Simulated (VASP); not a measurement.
# YTe (R-3m) in VASP: further runs

YTe is run at these levels: PBEsol; tasks: electric field gradients.

All numbers are computed with VASP 6.6.1; they aren't measurements. Logs are shortened: lines on timing, memory, paths and dates and some standing lists are left out, and cuts for length are marked.

**1. The cell of the first run**

The structure is trigonal, space group R-3m (No. 166). Conventional cell: a = 4.267 Å, b = 4.267 Å, c = 10.768 Å, α = 90.00°, β = 90.00°, γ = 120.00°. Y (site symmetry -3m) has 6 Te at 3.05 Å within 4.0 Å. Within 4.0 Å of Te (site symmetry -3m) lie 6 Y at 3.05 Å.

**2. Electric field gradients, PBEsol (equal xy, yz and zx shear strains of +2 %)**

INCAR reads:

```
ALGO     = Normal         # electronic algorithm
EDIFF    = 1E-8           # SCF threshold, eV
ENCUT    = 520            # plane-wave cutoff, eV
GGA      = PS             # functional
ISIF     = 2              # what is computed and relaxed
ISMEAR   = -1             # smearing method
LASPH    = T              # aspherical terms in the spheres
LCHARG   = F              # write CHGCAR
LEFG     = T            
LREAL    = F              # projectors in reciprocal space
LWAVE    = F              # write WAVECAR
NBANDS   = 16             # bands
NELM     = 100            # most SCF steps
PREC     = Accurate       # precision mode
SIGMA    = 0.05           # smearing width, eV
```

KPOINTS reads:

```
k-points
0
Gamma
  12 12 12
```

POSCAR reads:

```
YTe
1.0
    0.0609500000      3.0779750000      3.0779750000
    3.0779750000      0.0609500000      3.0779750000
    3.0779750000      3.0779750000      0.0609500000
Y Te
1 1
Direct
    0.0000000000      0.0000000000      0.0000000000
    0.5000000000      0.5000000000      0.5000000000
```

Potentials or basis: VASP PAW PBE potentials, release 64 (Y_sv, Te).

Run with:

```
$ cat potpaw_PBE.64/Y_sv/POTCAR potpaw_PBE.64/Te/POTCAR > POTCAR
$ mpirun -np 1 vasp_std > vasp.out
```

OUTCAR:

```text
EDIFF = 1E-8
   ENCUT = 520
   GGA = PS
   ISIF = 2
   ISMEAR = -1
   LASPH = T
   LREAL = F
   NELM = 100
   PREC = Accurate

 ion  position               nearest neighbor table
   1  0.000  0.000  0.000-   2 3.05   2 3.05   2 3.05   2 3.05   2 3.05   2 3.05
   2  0.500  0.500  0.500-   1 3.05   1 3.05   1 3.05   1 3.05   1 3.05   1 3.05

  LATTYP: Found a trigonal (rhomboedric) cell.
 ALAT       =     4.3533406832
 COS(alpha) =     0.5197000882

  Lattice vectors:

 A1 = (   0.0609500000,   3.0779750000,   3.0779750000)
 A2 = (   3.0779750000,   0.0609500000,   3.0779750000)
 A3 = (   3.0779750000,   3.0779750000,   0.0609500000)

Analysis of symmetry for initial positions (statically):
=====================================================================
 Subroutine PRICEL returns:
 Original cell was already a primitive cell.

 Routine SETGRP: Setting up the symmetry group for a
 trigonal (rhombohedral) supercell.

 Subroutine GETGRP returns: Found 12 space group operations
 (whereof 12 operations were pure point group operations)
 out of a pool of 12 trial point group operations.

The static configuration has the point symmetry D_3d.

Analysis of symmetry for dynamics (positions and initial velocities):
=====================================================================
 Subroutine PRICEL returns:
 Original cell was already a primitive cell.

 Routine SETGRP: Setting up the symmetry group for a
 trigonal (rhombohedral) supercell.

 Subroutine GETGRP returns: Found 12 space group operations
 (whereof 12 operations were pure point group operations)
 out of a pool of 12 trial point group operations.

The dynamic configuration has the point symmetry D_3d.

 Subroutine INISYM returns: Found 12 space group operations
 (whereof 12 operations are pure point group operations),
 and found     1 'primitive' translations

----------------------------------------------------------------------------------------

                                     Primitive cell

  volume of cell :      56.5890

  direct lattice vectors                    reciprocal lattice vectors
     0.060950000  3.077975000  3.077975000    -0.167350937  0.164101404  0.164101404
     3.077975000  0.060950000  3.077975000     0.164101404 -0.167350937  0.164101404
[... 115 lines left out ...]
   LRPA    =     F    only Hartree local field effects (RPA)
 non-spin polarized calculation
  energy-cutoff  :      520.00
  volume of cell :       56.59
 maximum number of plane-waves:      1542
   NGX = 17   NGY = 17   NGZ = 17

 number of electron      17.0000000 magnetization

 Free energy of the ion-electron system (eV)
  ---------------------------------------------------
  ext. energy  EPLUGINS =         0.00000000
  ---------------------------------------------------
  free energy    TOTEN  =       -13.09582931 eV

  energy without entropy =      -13.08841897  energy(sigma->0) =      -13.09212414

 E-fermi :   6.8842     XC(G=0): -10.0429

 val. band max:        6.8686470857   @ k =   0.1667   0.0833   0.0833
 cond. band min:       6.8941846133   @ k =   0.1667   0.1667   0.1667
 fundamental gap:      0.0255375276
 Fermi energy:         6.8842189585

 k-point     1 :       0.0000    0.0000    0.0000
  band No.  band energies     occupation
      1     -36.7961      2.00000
      2     -16.8240      2.00000
      3     -16.8082      2.00000
      4     -16.8082      2.00000
      5      -6.3795      2.00000
      6       4.5782      2.00000
[... 433 lines left out ...]
      3     -16.8447      2.00000
      4     -16.8291      2.00000
      5      -5.2601      2.00000
      6       0.8682      2.00000
[... 8 lines left out ...]
     15      12.9828      0.00000
     16      13.3325      0.00000

 [... further k-points ...]
[... 5 lines left out ...]
  --------------------------------------------------------------------------------------
  -------------------------------------------------------------------------------------
  Total       -0.1565219     -0.1565219     -0.1565219     -0.0647149     -0.0647149     -0.0647149
  in kB       -4.4315332     -4.4315332     -4.4315332     -1.8322434     -1.8322434     -1.8322434
  external PRESSURE =      -4.4315332 kB  Pullay stress =       0.0000000 kB

 VOLUME and BASIS-vectors are now :
 -----------------------------------------------------------------------------
  energy-cutoff  :      520.00
  volume of cell :       56.59
      direct lattice vectors                 reciprocal lattice vectors
     0.060950000  3.077975000  3.077975000    -0.167350937  0.164101404  0.164101404
     3.077975000  0.060950000  3.077975000     0.164101404 -0.167350937  0.164101404
     3.077975000  3.077975000  0.060950000     0.164101404  0.164101404 -0.167350937

 POSITION                                       TOTAL-FORCE (eV/Angst)
 -----------------------------------------------------------------------------------
      0.00000      0.00000      0.00000        -0.000000      0.000000     -0.000000
      3.10845      3.10845      3.10845         0.000000     -0.000000      0.000000
 -----------------------------------------------------------------------------------
    total drift:                                0.000000     -0.000000     -0.000000

  FREE ENERGIE OF THE ION-ELECTRON SYSTEM (eV)
  ---------------------------------------------------
  free  energy   TOTEN  =       -13.0958293148 eV

  energy  without entropy=      -13.0884189701  energy(sigma->0) =      -13.09212414

 Electric field gradients (V/A^2)
---------------------------------------------------------------------
 ion       V_xx      V_yy      V_zz      V_xy      V_xz      V_yz
---------------------------------------------------------------------
   1      -0.000     0.000    -0.000    -0.557    -0.557    -0.557
   2      -0.000     0.000    -0.000     6.557     6.557     6.557
---------------------------------------------------------------------

 Electric field gradients after diagonalization (V/A^2)
 (convention: |V_zz| > |V_xx| > |V_yy|)
----------------------------------------------------------------------
 ion       V_xx      V_yy      V_zz     asymmetry (V_yy - V_xx)/ V_zz
----------------------------------------------------------------------
   1       0.557     0.557    -1.114       0.000
   2      -6.557    -6.557    13.114       0.000
----------------------------------------------------------------------

           NMR quadrupolar parameters

 Cq : quadrupolar parameter    Cq=e*Q*V_zz/h
 eta: asymmetry parameters     (V_yy - V_xx)/ V_zz
 Q  : nuclear electric quadrupole moment in mb (millibarn)
----------------------------------------------------------------------
 ion       Cq(MHz)       eta       Q (mb)
----------------------------------------------------------------------
   1      -0.003       0.000       1.000
   2       0.032       0.000       1.000
----------------------------------------------------------------------
```

It took 68 s on 1 thread of Intel Xeon 6975P-C (Granite Rapids), shared host; peak memory 0.34 GiB.

What came out:

* Free energy: -13.0958 eV
* Pressure: -0.4 GPa
* Band gap on the k mesh: zero (an odd number of electrons rules out a gap without spin polarisation)
* Largest electric field gradient by atom: Y -1.1; Te +13.1 V/Å²

Electric field gradients, principal values (V/Å²):
```
atom   least  middle  greatest (by size)
 1 Y   0.557   0.557              -1.114
2 Te  -6.557  -6.557              13.114
```

Caveat: the cell differs from its parent crystal (equal xy, yz and zx shear strains of +2 %); without QUAD_EFG the Cq values of the log hold for a quadrupole moment of 1 mb, not for the nuclei; the PAW data sets were made with another functional, which shifts forces and pressure a little; spin-orbit coupling is left out, which moves the levels of the heavy elements.

**3. Electric field gradients, PBEsol (equal xy, yz and zx shear strains of +2 %)**

INCAR reads:

```
SYSTEM = YTe
PREC = Accurate
ENCUT = 520
EDIFF = 1E-8
ISMEAR = -1
SIGMA = 0.05
LREAL = .FALSE.
LASPH = .TRUE.
NELM = 60
ALGO = Normal
ISIF = 2
LWAVE = .FALSE.
LCHARG = .FALSE.
GGA = PS
LEFG = .TRUE.
NBANDS = 16
```

KPOINTS reads:

```
Automatic mesh
0
G
  12 12 12
  0 0 0
```

POSCAR is that of step 2.

Potentials or basis: VASP PAW PBE potentials, release 64 (Y_sv, Te).

Run with:

```
$ cat potpaw_PBE.64/Y_sv/POTCAR potpaw_PBE.64/Te/POTCAR > POTCAR
$ mpirun -np 1 vasp_std > vasp.out
```

OUTCAR:

```text
SYSTEM = YTe
   PREC = Accurate
   ENCUT = 520
   EDIFF = 1E-8
   ISMEAR = -1
   LREAL = .FALSE.
   LASPH = .TRUE.
   NELM = 60
   ISIF = 2
   GGA = PS

 ion  position               nearest neighbor table
   1  0.000  0.000  0.000-   2 3.05   2 3.05   2 3.05   2 3.05   2 3.05   2 3.05
   2  0.500  0.500  0.500-   1 3.05   1 3.05   1 3.05   1 3.05   1 3.05   1 3.05

  LATTYP: Found a trigonal (rhomboedric) cell.
 ALAT       =     4.3533406832
 COS(alpha) =     0.5197000882

  Lattice vectors:

 A1 = (   0.0609500000,   3.0779750000,   3.0779750000)
[... 669 lines left out ...]
  free  energy   TOTEN  =       -13.0958293148 eV

  energy  without entropy=      -13.0884189701  energy(sigma->0) =      -13.09212414

 Electric field gradients (V/A^2)
---------------------------------------------------------------------
 ion       V_xx      V_yy      V_zz      V_xy      V_xz      V_yz
---------------------------------------------------------------------
   1      -0.000     0.000    -0.000    -0.557    -0.557    -0.557
   2      -0.000     0.000    -0.000     6.557     6.557     6.557
---------------------------------------------------------------------

 Electric field gradients after diagonalization (V/A^2)
 (convention: |V_zz| > |V_xx| > |V_yy|)
----------------------------------------------------------------------
 ion       V_xx      V_yy      V_zz     asymmetry (V_yy - V_xx)/ V_zz
----------------------------------------------------------------------
   1       0.557     0.557    -1.114       0.000
   2      -6.557    -6.557    13.114       0.000
----------------------------------------------------------------------

           NMR quadrupolar parameters

 Cq : quadrupolar parameter    Cq=e*Q*V_zz/h
 eta: asymmetry parameters     (V_yy - V_xx)/ V_zz
 Q  : nuclear electric quadrupole moment in mb (millibarn)
----------------------------------------------------------------------
 ion       Cq(MHz)       eta       Q (mb)
----------------------------------------------------------------------
   1      -0.003       0.000       1.000
   2       0.032       0.000       1.000
----------------------------------------------------------------------
```

Wall time 70 s (1 thread of Intel Xeon 6975P-C (Granite Rapids), shared host); peak memory 0.33 GiB.

What came out:

```
Free energy                             : -13.0958 eV
Pressure                                : -0.4 GPa
Band gap on the k mesh                  : zero (an odd number of electrons rules out a gap without spin polarisation)
Largest electric field gradient by atom : Y -1.1; Te +13.1 V/Å²
```

Levels at points of the mesh, in eV from the Fermi level:
| k point | band 5 | band 6 | band 7 | band 8 | band 9 | band 10 | band 11 | band 12 |
| --- | --- | --- | --- | --- | --- | --- | --- | --- |
| (0.00, 0.00, 0.00) | -13.26 | -2.31 | -2.12 | -2.12 | -0.45 | -0.20 | -0.20 | 0.34 |
| (0.50, 0.00, 0.00) | -12.10 | -6.36 | -4.27 | -4.12 | 1.51 | 1.61 | 1.91 | 2.03 |
| (0.50, 0.50, 0.00) | -12.42 | -5.14 | -3.41 | -3.24 | -1.95 | 1.26 | 1.43 | 2.57 |
| (0.50, 0.50, 0.50) | -12.16 | -6.39 | -4.03 | -4.03 | 1.66 | 1.71 | 1.71 | 1.83 |

Electric field gradients, principal values (V/Å²):
| atom | least | middle | greatest (by size) |
| --- | --- | --- | --- |
| 1 Y | 0.557 | 0.557 | -1.114 |
| 2 Te | -6.557 | -6.557 | 13.114 |

Caveat: the cell differs from its parent crystal (equal xy, yz and zx shear strains of +2 %); without QUAD_EFG the Cq values of the log hold for a quadrupole moment of 1 mb, not for the nuclei; the PAW data sets were made with another functional, which shifts forces and pressure a little; spin-orbit coupling is left out, which moves the levels of the heavy elements.
